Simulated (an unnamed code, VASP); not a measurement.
# CoO: VASP beside the unnamed code

Aim: how closely do two programs agree when they are given the same cell, functional and k mesh? The cell is taken from a series of VASP runs on this material, whose earlier steps may have relaxed, scaled or displaced it; both programs get it as it stands.

Program: the unnamed code. Level of theory: plane waves, with VASP 6.6.1 beside it; zone-centre phonons at LDA, DFT+U and relaxation of cell and atoms at PBEsol with D3(BJ), DFT+U. Results are calculated unless marked as measured.

## (1) The starting structure

Symmetry: Fm-3m, No. 225, cubic system. Conventional cell: a = 4.258 Å, b = 4.258 Å, c = 4.258 Å, α = 90.00°, β = 90.00°, γ = 90.00°. Co has 6 O at 2.13 Å nearest. Nearest to O lie 6 Co at 2.13 Å. Farther neighbours and most contacts between anions are not listed.

As a file:

```cif
data_structure
_symmetry_space_group_name_H-M 'P 1'
_symmetry_Int_Tables_number 1
_cell_length_a 3.0109
_cell_length_b 3.0109
_cell_length_c 3.0109
_cell_angle_alpha 60.000
_cell_angle_beta 60.000
_cell_angle_gamma 60.000
_cell_volume 19.30
loop_
_atom_site_label
_atom_site_type_symbol
_atom_site_fract_x
_atom_site_fract_y
_atom_site_fract_z
_atom_site_occupancy
Co1 Co 0.00000 0.00000 0.00000 1
O2 O 0.50000 0.50000 0.50000 1
```

## (2) VASP: zone-centre phonons, LDA, DFT+U

Second derivatives magnify differences that forces hide, and they need a tight electronic threshold.

Lines of VASP's logs that name or quote its potential files are left out.

INCAR reads:

```
SYSTEM = CoO
PREC = Accurate
ENCUT = 520
EDIFF = 1E-08
NELM = 100
ISMEAR = 1
SIGMA = 0.15
LREAL = .FALSE.
ALGO = Normal
GGA = CA
NBANDS = 14
ISPIN = 2
MAGMOM = 2 0
LDAU = .TRUE.
LDAUTYPE = 2
LDAUL = 2 -1
LDAUU = 3.32 0
LDAUJ = 0 0
LDAUPRINT = 1
LASPH = .TRUE.
LMAXMIX = 4
LORBIT = 11
LWAVE = .FALSE.
LCHARG = .FALSE.
KPAR = 2
IBRION = 6
NFREE = 2
POTIM = 0.015
NSW = 1
ISIF = 2
```

POSCAR reads:

```
CoO
1.0
    0.0000000000      2.1290000000      2.1290000000
    2.1290000000      0.0000000000      2.1290000000
    2.1290000000      2.1290000000      0.0000000000
Co O
1 1
Direct
    0.0000000000      0.0000000000      0.0000000000
    0.5000000000      0.5000000000      0.5000000000
```

KPOINTS reads:

```
Automatic mesh
0
Gamma
14 14 14
0 0 0
```

The projector-augmented-wave data sets are Co and O (LDA family, release 64).

Started as:

```bash
$ mpirun -np 2 vasp_std
```

Numbers of over 12 decimals in the logs are rounded to 6 here.

What it wrote:

```text
[banner, memory and clock lines left out]
running    2 mpi-ranks, on    1 nodes
 distrk:  each k-point on    1 cores,    2 groups
 distr:  one band on    1 cores,    1 groups

 POSCAR found type information on POSCAR CoO
 POSCAR found :  2 types and       2 ions
 LDA part: xc-table for (Slater(with rela. corr.)+CA(PZ))
 , standard interpolation
 POSCAR, INCAR and KPOINTS ok, starting setup
 FFT: planning ... GRIDC
 FFT: planning ... GRID_SOFT
 FFT: planning ... GRID
 WAVECAR not read
 entering main loop
       N       E                     dE             d eps       ncg     rms          rms(c)
DAV:   1     0.784400276885E+02    0.78440E+02   -0.70254E+03  5984   0.124E+03
DAV:   2    -0.944407894102E+01   -0.87884E+02   -0.76344E+02  6418   0.254E+02
DAV:   3    -0.143797752849E+02   -0.49357E+01   -0.48528E+01  6442   0.686E+01
DAV:   4    -0.144371826618E+02   -0.57407E-01   -0.57386E-01  6736   0.712E+00
DAV:   5    -0.144386660257E+02   -0.14834E-02   -0.14833E-02  6712   0.117E+00    0.171E+01
DAV:   6    -0.131497382080E+02    0.12889E+01   -0.17458E+01  7042   0.792E+01    0.189E+01
DAV:   7    -0.128019343543E+02    0.34780E+00   -0.39646E+00  6180   0.485E+01    0.830E+00
DAV:   8    -0.128034679041E+02   -0.15335E-02   -0.30293E-01  7512   0.102E+01    0.479E+00
DAV:   9    -0.128112905857E+02   -0.78227E-02   -0.14139E-01  8410   0.758E+00    0.136E+00
DAV:  10    -0.128000453868E+02    0.11245E-01   -0.48142E-02  7378   0.559E+00    0.218E-01
DAV:  11    -0.128002442462E+02   -0.19886E-03   -0.54171E-03  7514   0.100E+00    0.883E-02
DAV:  12    -0.128002440053E+02    0.24088E-06   -0.22852E-04  7658   0.233E-01    0.471E-02
DAV:  13    -0.128002482307E+02   -0.42253E-05   -0.51410E-05  8506   0.140E-01    0.171E-02
DAV:  14    -0.128002498287E+02   -0.15980E-05   -0.10884E-05  8104   0.732E-02    0.135E-02
DAV:  15    -0.128002499511E+02   -0.12240E-06   -0.13770E-06  7074   0.200E-02    0.614E-03
DAV:  16    -0.128002498549E+02    0.96212E-07   -0.58520E-07  8052   0.156E-02    0.968E-04
DAV:  17    -0.128002498680E+02   -0.13098E-07   -0.16205E-07  7228   0.442E-03    0.565E-04
DAV:  18    -0.128002498688E+02   -0.77080E-09   -0.51148E-09  3116   0.140E-03
   1 F= -.12800250E+02 E0= -.12798761E+02  d E =-.446590E-02  mag=     3.0032
[...]
2 F= -.12799943E+02 E0= -.12798455E+02  d E =-.446463E-02  mag=     3.0032
[...]
3 F= -.12799942E+02 E0= -.12798454E+02  d E =-.446459E-02  mag=     3.0032
[...]
4 F= -.12799943E+02 E0= -.12798454E+02  d E =-.446466E-02  mag=     3.0032
 Finite differences progress:
  Degree of freedom:   2/  2
  Displacement:        1/  2
  Total:               3/  4
 bond charge predicted
       N       E                     dE             d eps       ncg     rms          rms(c)
DAV:   1    -0.127961511336E+02    0.37914E-02   -0.34705E+00 13664   0.146E+01    0.279E-01
DAV:   2    -0.128002373222E+02   -0.40862E-02   -0.46912E-02 14060   0.214E+00    0.148E-01
DAV:   3    -0.127999833243E+02    0.25400E-03   -0.71518E-04 16036   0.301E-01    0.118E-01
DAV:   4    -0.128001232543E+02   -0.13993E-03   -0.11207E-03 15776   0.244E-01    0.132E-01
DAV:   5    -0.128005866062E+02   -0.46335E-03   -0.10328E-03 16390   0.147E-01    0.240E-01
DAV:   6    -0.127999393544E+02    0.64725E-03   -0.47211E-03 17502   0.290E-01    0.212E-02
DAV:   7    -0.127999439938E+02   -0.46394E-05   -0.64270E-06 16666   0.365E-02    0.110E-02
DAV:   8    -0.127999434916E+02    0.50215E-06   -0.99602E-07 17156   0.139E-02    0.526E-03
DAV:   9    -0.127999435560E+02   -0.64334E-07   -0.52410E-07 14648   0.779E-03    0.162E-03
DAV:  10    -0.127999435673E+02   -0.11357E-07   -0.62307E-08 13494   0.219E-03    0.887E-04
DAV:  11    -0.127999435624E+02    0.48828E-08   -0.40406E-09  7180   0.667E-04
   5 F= -.12799944E+02 E0= -.12798455E+02  d E =-.446464E-02  mag=     3.0032
 Finite differences progress:
  Degree of freedom:   2/  2
  Displacement:        2/  2
  Total:               4/  4
```

Parts of OUTCAR (step 2):

```text
ion  position               nearest neighbor table
   1  0.000  0.000  0.000-   2 2.13   2 2.13   2 2.13   2 2.13   2 2.13   2 2.13
   2  0.500  0.500  0.500-   1 2.13   1 2.13   1 2.13   1 2.13   1 2.13   1 2.13

  LATTYP: Found a face centered cubic cell.
 ALAT       =     4.2580000000

 Subroutine GETGRP returns: Found 48 space group operations
 (whereof 48 operations were pure point group operations)

The static configuration has the point symmetry O_h .

 Found    104 irreducible k-points:

   k-points           NKPTS =    104   k-points in BZ     NKDIM =    104   number of bands    NBANDS=     14

   dimension x,y,z NGX =    24 NGY =   24 NGZ =   24
   dimension x,y,z NGXF=    48 NGYF=   48 NGZF=   48

   ENCUT  =  520.0 eV  38.22 Ry    6.18 a.u.   5.60  5.60  5.60*2*pi/ulx,y,z

   NELECT =      15.0000    total number of electrons

 k-points in reciprocal lattice and weights: Automatic mesh
   0.00000000  0.00000000  0.00000000       0.000
   0.07142857  0.00000000  0.00000000       0.003
   0.14285714  0.00000000  0.00000000       0.003
   0.21428571  0.00000000  0.00000000       0.003
   0.28571429  0.00000000  0.00000000       0.003
   0.35714286  0.00000000  0.00000000       0.003
   0.42857143  0.00000000  0.00000000       0.003
   0.50000000  0.00000000  0.00000000       0.001
   0.07142857  0.07142857  0.00000000       0.002
[...]
13      24.6425      0.00000
     14      24.6472      0.00000

 k-point     2 :       0.0714    0.0000    0.0000
  band No.  band energies     occupation
    ...
      5       2.9825      1.00000
      6       2.9838      1.00000
      7       4.3912      1.00000
      8       4.8233      1.00000
      9       4.8261      1.00000
     10       9.0395     -0.00000
     11      22.7055      0.00000
     12      24.5616      0.00000
     13      24.5619      0.00000
     14      25.9045      0.00000

 k-point     3 :       0.1429    0.0000    0.0000
  band No.  band energies     occupation
    ...
      5       3.0657      1.00000
      6       3.0663      1.00000
      7       4.1182      1.00000
      8       5.2943      1.00000
      9       5.2962      1.00000
     10       9.8961     -0.00000
     11      20.9794      0.00000
     12      24.1457      0.00000
     13      24.1462      0.00000
     14      26.5491      0.00000

 k-point     4 :       0.2143    0.0000    0.0000
  band No.  band energies     occupation
    ...
      5       3.2001      1.00000
      6       3.2004      1.00000
      7       4.0744      1.00000
      8       5.8151      1.00000
      9       5.8165      1.00000
     10      10.8658      0.00000
     11      19.4284      0.00000
     12      23.2966      0.00000
     13      23.2975      0.00000
     14      26.7317      0.00000

 k-point     5 :       0.2857    0.0000    0.0000
  band No.  band energies     occupation
    ...
      5       3.3551      1.00000
      6       3.3552      1.00000
      7       4.1735      1.00000
      8       6.2919      1.00000
      9       6.2929      1.00000
     10      11.7195      0.00000
     11      18.1756      0.00000
     12      22.3390      0.00000
     13      22.3401      0.00000
     14      26.8422      0.00000

 k-point     6 :       0.3571    0.0000    0.0000
  band No.  band energies     occupation
    ...
      5       3.4986      1.00000
      6       3.4987      1.00000
      7       4.3237      1.00000
      8       6.6719      1.00007
      9       6.6725      1.00007
     10      12.2937      0.00000
     11      17.3392      0.00000
     12      21.5342      0.00000
     13      21.5355      0.00000
     14      27.0054      0.00000

 spin component 2
 k-point     1 :       0.0000    0.0000    0.0000
  band No.  band energies     occupation
    ...
      3       5.1305      1.00000
      4       5.1322      1.00000
      5       5.9855      1.00000
      6       5.9909      1.00000
      7       5.9909      1.00000
      8       8.2858     -0.00000
      9       8.2890     -0.00000
     10       9.1962     -0.00000
     11      24.3665      0.00000
     12      25.9230      0.00000
    ...

  Total       -2.2097727     -2.2151398     -2.2151398      0.0000000      0.0000000      0.0000000
  in kB     -183.4430304   -183.8885755   -183.8885755      0.0000000      0.0000000      0.0000000
  external PRESSURE =    -183.7400605 kB  Pullay stress =       0.0000000 kB

  energy-cutoff  :      520.00
  volume of cell :       19.30
      direct lattice vectors                 reciprocal lattice vectors
     0.000000000  2.129000000  2.129000000    -0.234852043  0.234852043  0.234852043
     2.129000000  0.000000000  2.129000000     0.234852043 -0.234852043  0.234852043
     2.129000000  2.129000000  0.000000000     0.234852043  0.234852043 -0.234852043

 POSITION                                       TOTAL-FORCE (eV/Angst)
 -----------------------------------------------------------------------------------
      0.00000      0.00000      0.00000        -0.040483      0.000000      0.000000
      2.11400      2.12900      2.12900         0.040483      0.000000      0.000000
 -----------------------------------------------------------------------------------
    total drift:                                0.000155      0.000000      0.000000

  FREE ENERGIE OF THE ION-ELECTRON SYSTEM (eV)
  ---------------------------------------------------
  free  energy   TOTEN  =       -12.7999435624 eV

  energy  without entropy=      -12.7954789228  energy(sigma->0) =      -12.79845535

 Eigenvectors and eigenvalues of the dynamical matrix
 ----------------------------------------------------

   1 f  =    7.242859 THz    45.508224 2PiTHz  241.595766 cm-1    29.954044 meV
             X         Y         Z           dx          dy          dz
      0.000000  0.000000  0.000000     0.000000    0.462265    0.000000
      2.129000  2.129000  2.129000     0.000000   -0.886742    0.000000

   2 f  =    7.242859 THz    45.508224 2PiTHz  241.595766 cm-1    29.954044 meV
             X         Y         Z           dx          dy          dz
      0.000000  0.000000  0.000000    -0.462265    0.000000    0.000000
      2.129000  2.129000  2.129000     0.886742    0.000000    0.000000

   3 f  =    7.242859 THz    45.508224 2PiTHz  241.595766 cm-1    29.954044 meV
             X         Y         Z           dx          dy          dz
      0.000000  0.000000  0.000000     0.000000    0.000000   -0.462265
      2.129000  2.129000  2.129000     0.000000    0.000000    0.886742

   4 f/i=    0.001457 THz     0.009152 2PiTHz    0.048586 cm-1     0.006024 meV
             X         Y         Z           dx          dy          dz
      0.000000  0.000000  0.000000     0.886742    0.000000    0.000000
      2.129000  2.129000  2.129000     0.462265    0.000000    0.000000

   5 f/i=    0.001457 THz     0.009152 2PiTHz    0.048586 cm-1     0.006024 meV
             X         Y         Z           dx          dy          dz
      0.000000  0.000000  0.000000     0.000000   -0.886742    0.000000
      2.129000  2.129000  2.129000     0.000000   -0.462265    0.000000

   6 f/i=    0.001457 THz     0.009152 2PiTHz    0.048586 cm-1     0.006024 meV
             X         Y         Z           dx          dy          dz
      0.000000  0.000000  0.000000     0.000000    0.000000    0.886742
      2.129000  2.129000  2.129000     0.000000    0.000000    0.462265

 ELASTIC MODULI CONTR FROM IONIC RELAXATION (kBar)
 Direction    XX          YY          ZZ          XY          YZ          ZX
 --------------------------------------------------------------------------------
 XX           0.0000      0.0000      0.0000      0.0000      0.0000      0.0000
 YY           0.0000      0.0000      0.0000      0.0000      0.0000      0.0000
 ZZ           0.0000      0.0000      0.0000      0.0000      0.0000      0.0000
 XY           0.0000      0.0000      0.0000      0.0000      0.0000      0.0000
 YZ           0.0000      0.0000      0.0000      0.0000      0.0000      0.0000
 ZX           0.0000      0.0000      0.0000      0.0000      0.0000      0.0000
 --------------------------------------------------------------------------------

 total charge
# of ion       s       p       d       tot
------------------------------------------
    1        0.302   0.369   7.164   7.835
    2        1.539   3.417   0.000   4.956
--------------------------------------------------
tot          1.842   3.785   7.164  12.791

 magnetization (x)
# of ion       s       p       d       tot
------------------------------------------
    1        0.019   0.018   2.659   2.696
    2        0.025   0.255   0.000   0.279
--------------------------------------------------
tot          0.043   0.273   2.659   2.975

[... 5 further parts left out ...]
```

(Continued in part 2 of 2.)

[Lines on the potential files, build, host, timing and source positions are cut from VASP's logs without a mark.]

[Logs are printed without paths, hosts, clocks, repeated set-up lines and the standing remarks that a program may print on its own settings, such as how far it seeks lower states.]

[Hosts, paths, dates, database ids (printed as entryN), source tags and the programs' standing remarks are cut or masked in the printed files.]
